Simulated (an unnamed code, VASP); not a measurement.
# P2W: VASP beside the unnamed code

Aim: how closely do two programs agree when they are given the same cell, functional and k mesh?

Program: the unnamed code. Level of theory: plane waves, with VASP 6.6.1 beside it; single point at PBEsol. Results are calculated unless marked as measured.

### Step 1. Set-up

It takes space group Cmc2_1 (No. 36, orthorhombic). Conventional cell: a = 3.165 Å, b = 11.160 Å, c = 4.973 Å, α = 90.00°, β = 90.00°, γ = 90.00°. Nearest to W lie 7 P at 2.48 to 2.49 Å. Nearest to P lie 1 P at 2.15 Å and 3 W at 2.49 Å. P has 1 P at 2.15 Å and 4 W at 2.48 to 2.49 Å nearest. Farther neighbours are not listed.

### Step 2. VASP: single point, PBEsol

With cell and atoms fixed, the geometry can't cause a difference; cores, projectors, grids and the points listed under the comparison can.

Lines of VASP's logs that name or quote its potential files are left out.

Input file INCAR:

```
SYSTEM = P2W
PREC = Accurate
ENCUT = 400
EDIFF = 1E-05
NELM = 100
ISMEAR = 0
SIGMA = 0.05
LREAL = .FALSE.
ALGO = Normal
GGA = PS
NBANDS = 22
LORBIT = 11
LWAVE = .FALSE.
LCHARG = .FALSE.
KPAR = 4
```

Input file POSCAR:

```
P2W
1.0
    1.5824500000     -5.5799500000      0.0000000000
    1.5824500000      5.5799500000      0.0000000000
    0.0000000000      0.0000000000      4.9732000000
W P
2 4
Direct
    0.0931400000      0.9068600000      0.5000000000
    0.9068600000      0.0931400000      0.0000000000
    0.2980000000      0.7020000000      0.3003000000
    0.7020000000      0.2980000000      0.8003000000
    0.4299000000      0.5701000000      0.6167000000
    0.5701000000      0.4299000000      0.1167000000
```

Input file KPOINTS:

```
Automatic mesh
0
Gamma
8 8 4
0 0 0
```

Potentials, in the order of the species: W and P (PBE family, release 64).

Started as:

```console
$ mpirun -np 4 vasp_std
```

Numbers of over 12 decimals in the logs are rounded to 6 here.

The log of the run:

```text
[banner, memory and clock lines left out]
running    4 mpi-ranks, on    1 nodes
 distrk:  each k-point on    1 cores,    4 groups
 distr:  one band on    1 cores,    1 groups

 POSCAR found type information on POSCAR W P
 POSCAR found :  2 types and       6 ions
|                                                                             |
|               ----> ADVICE to this user running VASP <----                  |
|                                                                             |
|     You enforced a specific xc type in the INCAR file but a different       |
|     [... a line on the potential file left out ...]
|     I HOPE YOU KNOW WHAT YOU ARE DOING!                                     |
|                                                                             |

 LDA part: xc-table for (Slater+PW92), standard interpolation
 POSCAR, INCAR and KPOINTS ok, starting setup
 FFT: planning ... GRIDC
 FFT: planning ... GRID_SOFT
 FFT: planning ... GRID
 WAVECAR not read
 entering main loop
       N       E                     dE             d eps       ncg     rms          rms(c)
DAV:   1     0.909904089006E+02    0.90990E+02   -0.11912E+04  2772   0.104E+03
DAV:   2    -0.472840565962E+02   -0.13827E+03   -0.12998E+03  3646   0.236E+02
DAV:   3    -0.553827067371E+02   -0.80987E+01   -0.78550E+01  3768   0.521E+01
DAV:   4    -0.555764286931E+02   -0.19372E+00   -0.19246E+00  3786   0.852E+00
DAV:   5    -0.555811025462E+02   -0.46739E-02   -0.46702E-02  3782   0.112E+00    0.371E+01
DAV:   6    -0.539878739504E+02    0.15932E+01   -0.72830E+00  4278   0.133E+01    0.153E+01
DAV:   7    -0.537406855416E+02    0.24719E+00   -0.13635E+00  3688   0.697E+00    0.922E+00
DAV:   8    -0.536606417750E+02    0.80044E-01   -0.22863E-01  3890   0.306E+00    0.703E-01
DAV:   9    -0.536597260199E+02    0.91576E-03   -0.19432E-02  3674   0.786E-01    0.496E-01
DAV:  10    -0.536595759780E+02    0.15004E-03   -0.18435E-03  3612   0.253E-01    0.233E-01
DAV:  11    -0.536595284145E+02    0.47564E-04   -0.42927E-04  3812   0.120E-01    0.670E-02
DAV:  12    -0.536595288914E+02   -0.47692E-06   -0.75137E-05  3476   0.592E-02
   1 F= -.53659529E+02 E0= -.53658961E+02  d E =-.113656E-02
```

OUTCAR, selected parts (step 2):

```text
ion  position               nearest neighbor table
   1  0.093  0.907  0.500-   5 2.48   5 2.48   6 2.49   6 2.49   4 2.49   4 2.49   3 2.49   2 3.24
                             2 3.24
   2  0.907  0.093  0.000-   6 2.48   6 2.48   5 2.49   5 2.49   3 2.49   3 2.49   4 2.49   1 3.24
                             1 3.24
   3  0.298  0.702  0.300-   5 2.15   2 2.49   2 2.49   1 2.49
   4  0.702  0.298  0.800-   6 2.15   1 2.49   1 2.49   2 2.49
   5  0.430  0.570  0.617-   3 2.15   1 2.48   1 2.48   2 2.49   2 2.49   6 2.94   6 2.94
   6  0.570  0.430  0.117-   4 2.15   2 2.48   2 2.48   1 2.49   1 2.49   5 2.94   5 2.94

  LATTYP: Found a base centered orthorhombic cell.
 ALAT       =     3.1649000000
 B/A-ratio  =     3.5261461658
 C/A-ratio  =     1.5713608645

 Subroutine GETGRP returns: Found  4 space group operations
 (whereof  2 operations were pure point group operations)

The static configuration has the point symmetry C_1h.
 The point group associated with its full space group is C_2v.

 Found     63 irreducible k-points:

   k-points           NKPTS =     63   k-points in BZ     NKDIM =     63   number of bands    NBANDS=     22

   dimension x,y,z NGX =    40 NGY =   40 NGZ =   32
   dimension x,y,z NGXF=    80 NGYF=   80 NGZF=   64

   ENCUT  =  400.0 eV  29.40 Ry    5.42 a.u.   9.46  9.46  8.11*2*pi/ulx,y,z

   NELECT =      32.0000    total number of electrons

 k-points in reciprocal lattice and weights: Automatic mesh
   0.00000000  0.00000000  0.00000000       0.004
   0.12500000  0.00000000  0.00000000       0.016
   0.25000000  0.00000000  0.00000000       0.016
   0.37500000  0.00000000  0.00000000       0.016
   0.50000000  0.00000000  0.00000000       0.008
   0.12500000  0.12500000  0.00000000       0.008
   0.25000000  0.12500000  0.00000000       0.016
   0.37500000  0.12500000  0.00000000       0.016
   0.50000000  0.12500000  0.00000000       0.016
[...]
-0.37500000  0.37500000  0.50000000       0.008
   0.50000000  0.50000000  0.50000000       0.004

 average (electrostatic) potential at core
       1 -36.2310       2 -36.2310       3 -79.8292       4 -79.8292       5 -80.1129
       6 -80.1129

 E-fermi :   9.2506

 k-point     1 :       0.0000    0.0000    0.0000
  band No.  band energies     occupation
    ...
     12       6.5999      2.00000
     13       6.9760      2.00000
     14       7.5816      2.00000
     15       7.9150      2.00000
     16       8.2068      2.00000
     17       9.4031      0.00002
     18      10.4442      0.00000
     19      10.4647      0.00000
     20      11.1153      0.00000
     21      11.9454      0.00000
    ...

 k-point     2 :       0.1250    0.0000    0.0000
  band No.  band energies     occupation
    ...
     12       6.5340      2.00000
     13       6.7974      2.00000
     14       7.4273      2.00000
     15       8.1301      2.00000
     16       8.5842      2.00000
     17       9.8785      0.00000
     18      10.1250      0.00000
     19      10.9593      0.00000
     20      11.2377      0.00000
     21      11.8717      0.00000
    ...

 k-point     3 :       0.2500    0.0000    0.0000
  band No.  band energies     occupation
    ...
     12       6.1571      2.00000
     13       6.3376      2.00000
     14       6.9412      2.00000
     15       8.0620      2.00000
     16       9.0692      2.00000
     17       9.9731      0.00000
     18      10.3342      0.00000
     19      11.1612      0.00000
     20      11.8021      0.00000
     21      12.2182      0.00000
    ...

  Total       -1.7656553     -1.0658339     -1.1577692      0.0000000      0.0000000      0.0000000
  in kB      -32.2099669    -19.4434759    -21.1206047      0.0000000      0.0000000      0.0000000
  external PRESSURE =     -24.2580158 kB  Pullay stress =       0.0000000 kB

  energy-cutoff  :      400.00
  volume of cell :       87.83
      direct lattice vectors                 reciprocal lattice vectors
     1.582450000 -5.579950000  0.000000000     0.315965749 -0.089606538  0.000000000
     1.582450000  5.579950000  0.000000000     0.315965749  0.089606538  0.000000000
     0.000000000  0.000000000  4.973200000     0.000000000  0.000000000  0.201077777

 POSITION                                       TOTAL-FORCE (eV/Angst)
 -----------------------------------------------------------------------------------
      1.58245      4.54052      2.48660         0.000000     -0.019178     -0.015160
      1.58245     -4.54052      0.00000         0.000000      0.019178     -0.015160
      1.58245      2.25430      1.49345         0.000000      0.142291     -0.097166
      1.58245     -2.25430      3.98005         0.000000     -0.142291     -0.097166
      1.58245      0.78231      3.06697         0.000000     -0.110166      0.112326
      1.58245     -0.78231      0.58037         0.000000      0.110166      0.112326
 -----------------------------------------------------------------------------------
    total drift:                               -0.000000      0.000000     -0.001194

  FREE ENERGIE OF THE ION-ELECTRON SYSTEM (eV)
  ---------------------------------------------------
  free  energy   TOTEN  =       -53.6595288914 eV

  energy  without entropy=      -53.6583923283  energy(sigma->0) =      -53.65896061

 total charge
# of ion       s       p       d       tot
------------------------------------------
    1        0.556   0.671   4.438   5.665
    2        0.556   0.671   4.438   5.665
    3        1.030   1.449   0.000   2.479
    4        1.030   1.449   0.000   2.479
    5        1.021   1.461   0.000   2.481
    6        1.021   1.461   0.000   2.481
--------------------------------------------------
tot          5.212   7.163   8.876  21.251

[... 3 further parts left out ...]
```

The data set W keeps the semicore shell frozen, which is cheaper and a little less accurate.

### Step 3. The unnamed code: single point, PBEsol

The unnamed code runs on its default PAW (the set named soft_2) files.

The same cell, functional, mesh and smearing now go to the unnamed code, which takes its cutoff from its data sets.

Input file input.yaml:

```yaml
crystal:
  lattice:
    - [1.58245, -5.57995, 0.0]
    - [1.58245, 5.57995, 0.0]
    - [0.0, 0.0, 4.9732]
  atoms:
    - { symbol: W, position: [0.09314, 0.90686, 0.5] }
    - { symbol: W, position: [0.90686, 0.09314, 0.0] }
    - { symbol: P, position: [0.298, 0.702, 0.3003] }
    - { symbol: P, position: [0.702, 0.298, 0.8003] }
    - { symbol: P, position: [0.4299, 0.5701, 0.6167] }
    - { symbol: P, position: [0.5701, 0.4299, 0.1167] }
hamiltonian:
  xc: pbesol
  pseudopotentials: { kind: paw }
kpoints:
  mp_grid: { grid: [8, 8, 4] }
scf:
  occupations: { method: gaussian, width: 0.05 }
  n_extra_bands: 5
output:
  forces: true
  stress: true
  eigenvalues: true
```

Started as:

```console
$ dft run input.yaml --threads 4 --pin off --max-ram 9216MiB --backend cpu --events-out ev --progress --plain --runs-dir out
```

The log of the run:

```text
scf.n_extra_bands = 5 over 24 filled bands (N_el = 48.0): the run solves 29 bands
Engine: dft, aarch64-unknown-linux-gnu
Pseudopotentials: kind: paw
Pseudopotential: W, paw, valence charge 14, recommended cutoff 420 eV (normal), W.paw
Pseudopotential: P, paw, valence charge 5, recommended cutoff 420 eV (normal), P.paw
Functional definition: PBEsol
  exchange = pbesol_x
  correlation = pbesol_c
Crystal: 6 atoms, lattice volume = 87.827 Å³
Basis set: ecut = 420 eV, 1735 PW (Γ), exchange–correlation on 80×80×72 points (8 copies of the dense FFT grid, shifted against one another)
Bands: 29, of which v1, the nominal top of the filled ones, is band 24 counted from 1 (23 counted from 0)
Symmetry: 4 space group operations
Space group: Cmc21 (ITA 36), of the structure as read, at distance tolerance 4.4e-5 Å
k-points: 63 of 256 (time reversal used)
Non-local potential: W, projectors of the file, l = 0: 3, l = 1: 2, l = 2: 2, l = 3: 1
Non-local potential: P, projectors of the file, l = 0: 2, l = 1: 2, l = 2: 2
PAW form: soft (Blöchl's): semilocal exchange-correlation on the pseudo side does not see the compensation charge
PAW frozen core: W, regenerated for the run's functional, and the local potential with it (the file was generated under x = pbe(κ = 0.804, μ = 0.219515), c = pbe(β = 0.066725))
PAW frozen core: P, regenerated for the run's functional, and the local potential with it (the file was generated under x = pbe(κ = 0.804, μ = 0.219515), c = pbe(β = 0.066725))
PAW one-centre angular grid: W, 590 points (default); XC on 64 Gauss nodes
PAW one-centre angular grid: P, 110 points (default); XC on 64 Gauss nodes
Initial density: superposition of atomic densities (neutral atoms: chi_scale 0, normalization atom), corrected by the library's trained network
Initial wavefunctions: pseudopotential atomic-orbital guess
Functional: x = pbesol(κ = 0.804, μ = 0.123457), c = pbesol(β = 0.046)
SCF iter   1: F=—  HF=-23476.228141 eV  |F-HF|=—  |Δ(HF+E_count)|=         —  Δρ=8.99e-3  dr2=9.03e-2  ethr=1.77e-3  ⟨swp⟩=6.4  Hψ=9018  notcnv=0
preconditioner: auto → Kerker (q_TF=auto, 2.467 Å⁻¹)  [metal: Δε(μ)=0.044 eV  Ē_g=7.731 eV  σ=0.050 eV  W_gap=0.42  n_scr=22 (ndim 8)  ℏωp=22.4 eV  f_vac=0.000  D(μ)=0.84/eV (n_scr^D=4)]
SCF iter   2: F=—  HF=-23476.212739 eV  |F-HF|=—  |Δ(HF+E_count)|=   1.54e-2  Δρ=4.00e-3  dr2=1.06e-2  ethr=1.88e-4  ⟨swp⟩=2.1  Hψ=2711  notcnv=0  defer=53
SCF iter   3: F=—  HF=-23476.211243 eV  |F-HF|=—  |Δ(HF+E_count)|=   1.50e-3  Δρ=1.41e-3  dr2=1.38e-3  ethr=2.20e-5  ⟨swp⟩=2.7  Hψ=2748  notcnv=0  defer=53
SCF iter   4: F=—  HF=-23476.210974 eV  |F-HF|=—  |Δ(HF+E_count)|=   2.68e-4  Δρ=1.73e-4  dr2=3.08e-5  ethr=2.88e-6  ⟨swp⟩=2.1  Hψ=2598  notcnv=0  defer=53
SCF iter   5: F=—  HF=-23476.210970 eV  |F-HF|=—  |Δ(HF+E_count)|=   4.06e-6  Δρ=3.73e-5  dr2=1.51e-6  ethr=6.41e-8  ⟨swp⟩=2.1  Hψ=2748  notcnv=0  defer=53
SCF iter   6: F=-23476.210970 eV  HF=-23476.210970 eV  |F-HF|=2.08e-8  |Δ(HF+E_count)|=   1.44e-7  Δρ=7.47e-6  dr2=6.17e-8  ethr=2.08e-10  ⟨swp⟩=9.4  Hψ=9412  notcnv=0
SCF 1 converged in 6 iterations: F = -23476.210970 eV  dr2 = 6.17e-8
  greatest PAW one-centre occupation: 1.000 electrons in one spin orbital (limit 2), on the W atom at site 1 (counted from 0), in its partial waves of l = 0
SCF converged after 6 iterations
Free energy (F): -23476.210970 eV
Harris-Foulkes:  -23476.210970 eV  (|F-HF|=2.08e-8)
Internal energy: -23476.209812 eV  (E = F + TS)
E sigma→0 (E₀):  -23476.210391 eV
Entropy (-TS):   -0.001158 eV (-0.193 meV/atom)
Fermi energy:    15.498783 eV
--- Per-component energies (eV) ---
  E_band       = -201.305441
  E_kinetic    = 1197.623756
  E_local      = -2112.139344  (includes V_loc(G=0)·N_el)
  E_nonlocal   = 140.970324
  E_hartree    = 793.898593
  E_xc         = -781.512214
  E_vxc        = -729.379704  (∫ρ·V_xc dr)
  E_paw        = -19089.368641  (= ΣΔE_a)
  E_vpaw       = -286.182778  (= ΣTr[D̂ρ^β])
  E_aug_tail   = -0.000104  (compensation charges beyond the density's cutoff)
  E_ewald      = -3626.310149
  E_core_change = 0.627969  (= ΣΔE_core)
  E_smearing   = -0.001158  (= −TS)
  E_closure    = 0.000000  (closes the sum)
  Σ components = -23476.210970   (vs F -23476.210970, Δ=0.00e0)
--- Forces (eV/Å), atoms counted from 1 ---
  atom   1  W     -0.00000000    -0.01997821    -0.01541622
  atom   2  W      0.00000000     0.01997821    -0.01541622
  atom   3  P      0.00000000     0.14875041    -0.11007714
  atom   4  P     -0.00000000    -0.14875041    -0.11007714
  atom   5  P      0.00000000    -0.12991339     0.12550060
  atom   6  P     -0.00000000     0.12991339     0.12550060
  max |Σ_I F_I| component: 1.45e-5 eV/Å
--- Stress (GPa, compression-positive) ---
       -2.819799       0.000000      -0.000000
        0.000000      -1.802241       0.000000
       -0.000000       0.000000      -1.882862
  P = ⅓ Tr σ = -2.1683 GPa (-21.683 kbar)
--- Band table (eV; the first three rows and the last of 63) ---
  k-point 0: bands = [... 20 lower, 13.2288, 13.8268, 14.1635, 14.4595, 15.6483, 16.6897, 16.7092, 17.3584, ... 1 higher]
  k-point 1: bands = [... 20 lower, 13.9272, 14.1136, 14.1779, 15.0410, 15.9392, 16.6627, 16.9430, 17.8781, ... 1 higher]
  k-point 2: bands = [... 20 lower, 14.2066, 14.2066, 15.1838, 15.1838, 16.3389, 16.3389, 17.3362, 17.3362, ... 1 higher]
  k-point 62: bands = [... 20 lower, 13.6099, 13.6099, 14.2335, 14.2335, 16.3828, 16.3828, 18.1302, 18.1302, ... 1 higher]
```

Elapsed: 3.9 s, on 4 threads of Arm Neoverse V1, shared host; peak memory 0.43 GiB.

The run ends at a pressure of -2.17 GPa, with forces up to 0.19 eV/Å.

### Step 4. Side by side

Known differences besides the potentials themselves: the data sets hold 48 valence electrons in the unnamed code (default PAW (the set named soft_2) files) and 32 in VASP; the cutoff is 420 eV in the unnamed code and 400 eV in VASP; the unnamed code makes its cores anew for this functional, VASP keeps those of its PBE data sets; VASP leaves aspherical gradient terms in its spheres out (LASPH is not set), the unnamed code keeps them. Total energies have different zeros and are not compared.

Both answers:

```
      quantity  unnamed  VASP  difference
pressure (GPa)   -2.17  -2.43       +0.26
```

Forces (eV/Å; atoms numbered as in POSCAR):

```
atom        unnamed x, y, z           VASP x, y, z
  W1  0.000, -0.020, -0.015  0.000, -0.019, -0.015
  W2   0.000, 0.020, -0.015   0.000, 0.019, -0.015
  P3   0.000, 0.149, -0.110   0.000, 0.142, -0.097
  P4  0.000, -0.149, -0.110  0.000, -0.142, -0.097
  P5   0.000, -0.130, 0.126   0.000, -0.110, 0.112
  P6    0.000, 0.130, 0.126    0.000, 0.110, 0.112
```

The forces differ by 9.3 meV/Å r.m.s., which is 11.9 % of the r.m.s. force of 0.08 eV/Å (both taken over all components).

### Step 5. What came out

```yaml
r_m_s_force_difference_single_point_pbesol: 9.3 meV/Å
```

**Reading.** The r.m.s. force difference is 9.3 meV/Å (single point, PBEsol), within the 12 meV/Å picked in this series as the mark of a large difference. How closely two codes agree says nothing of how well the functional describes the real material.

[Lines on the potential files, build, host, timing and source positions are cut from VASP's logs without a mark.]

[Logs are printed without paths, hosts, clocks, repeated set-up lines and the standing remarks that a program may print on its own settings, such as how far it seeks lower states.]

[Hosts, paths, dates, database ids (printed as entryN), source tags and the programs' standing remarks are cut or masked in the printed files.]
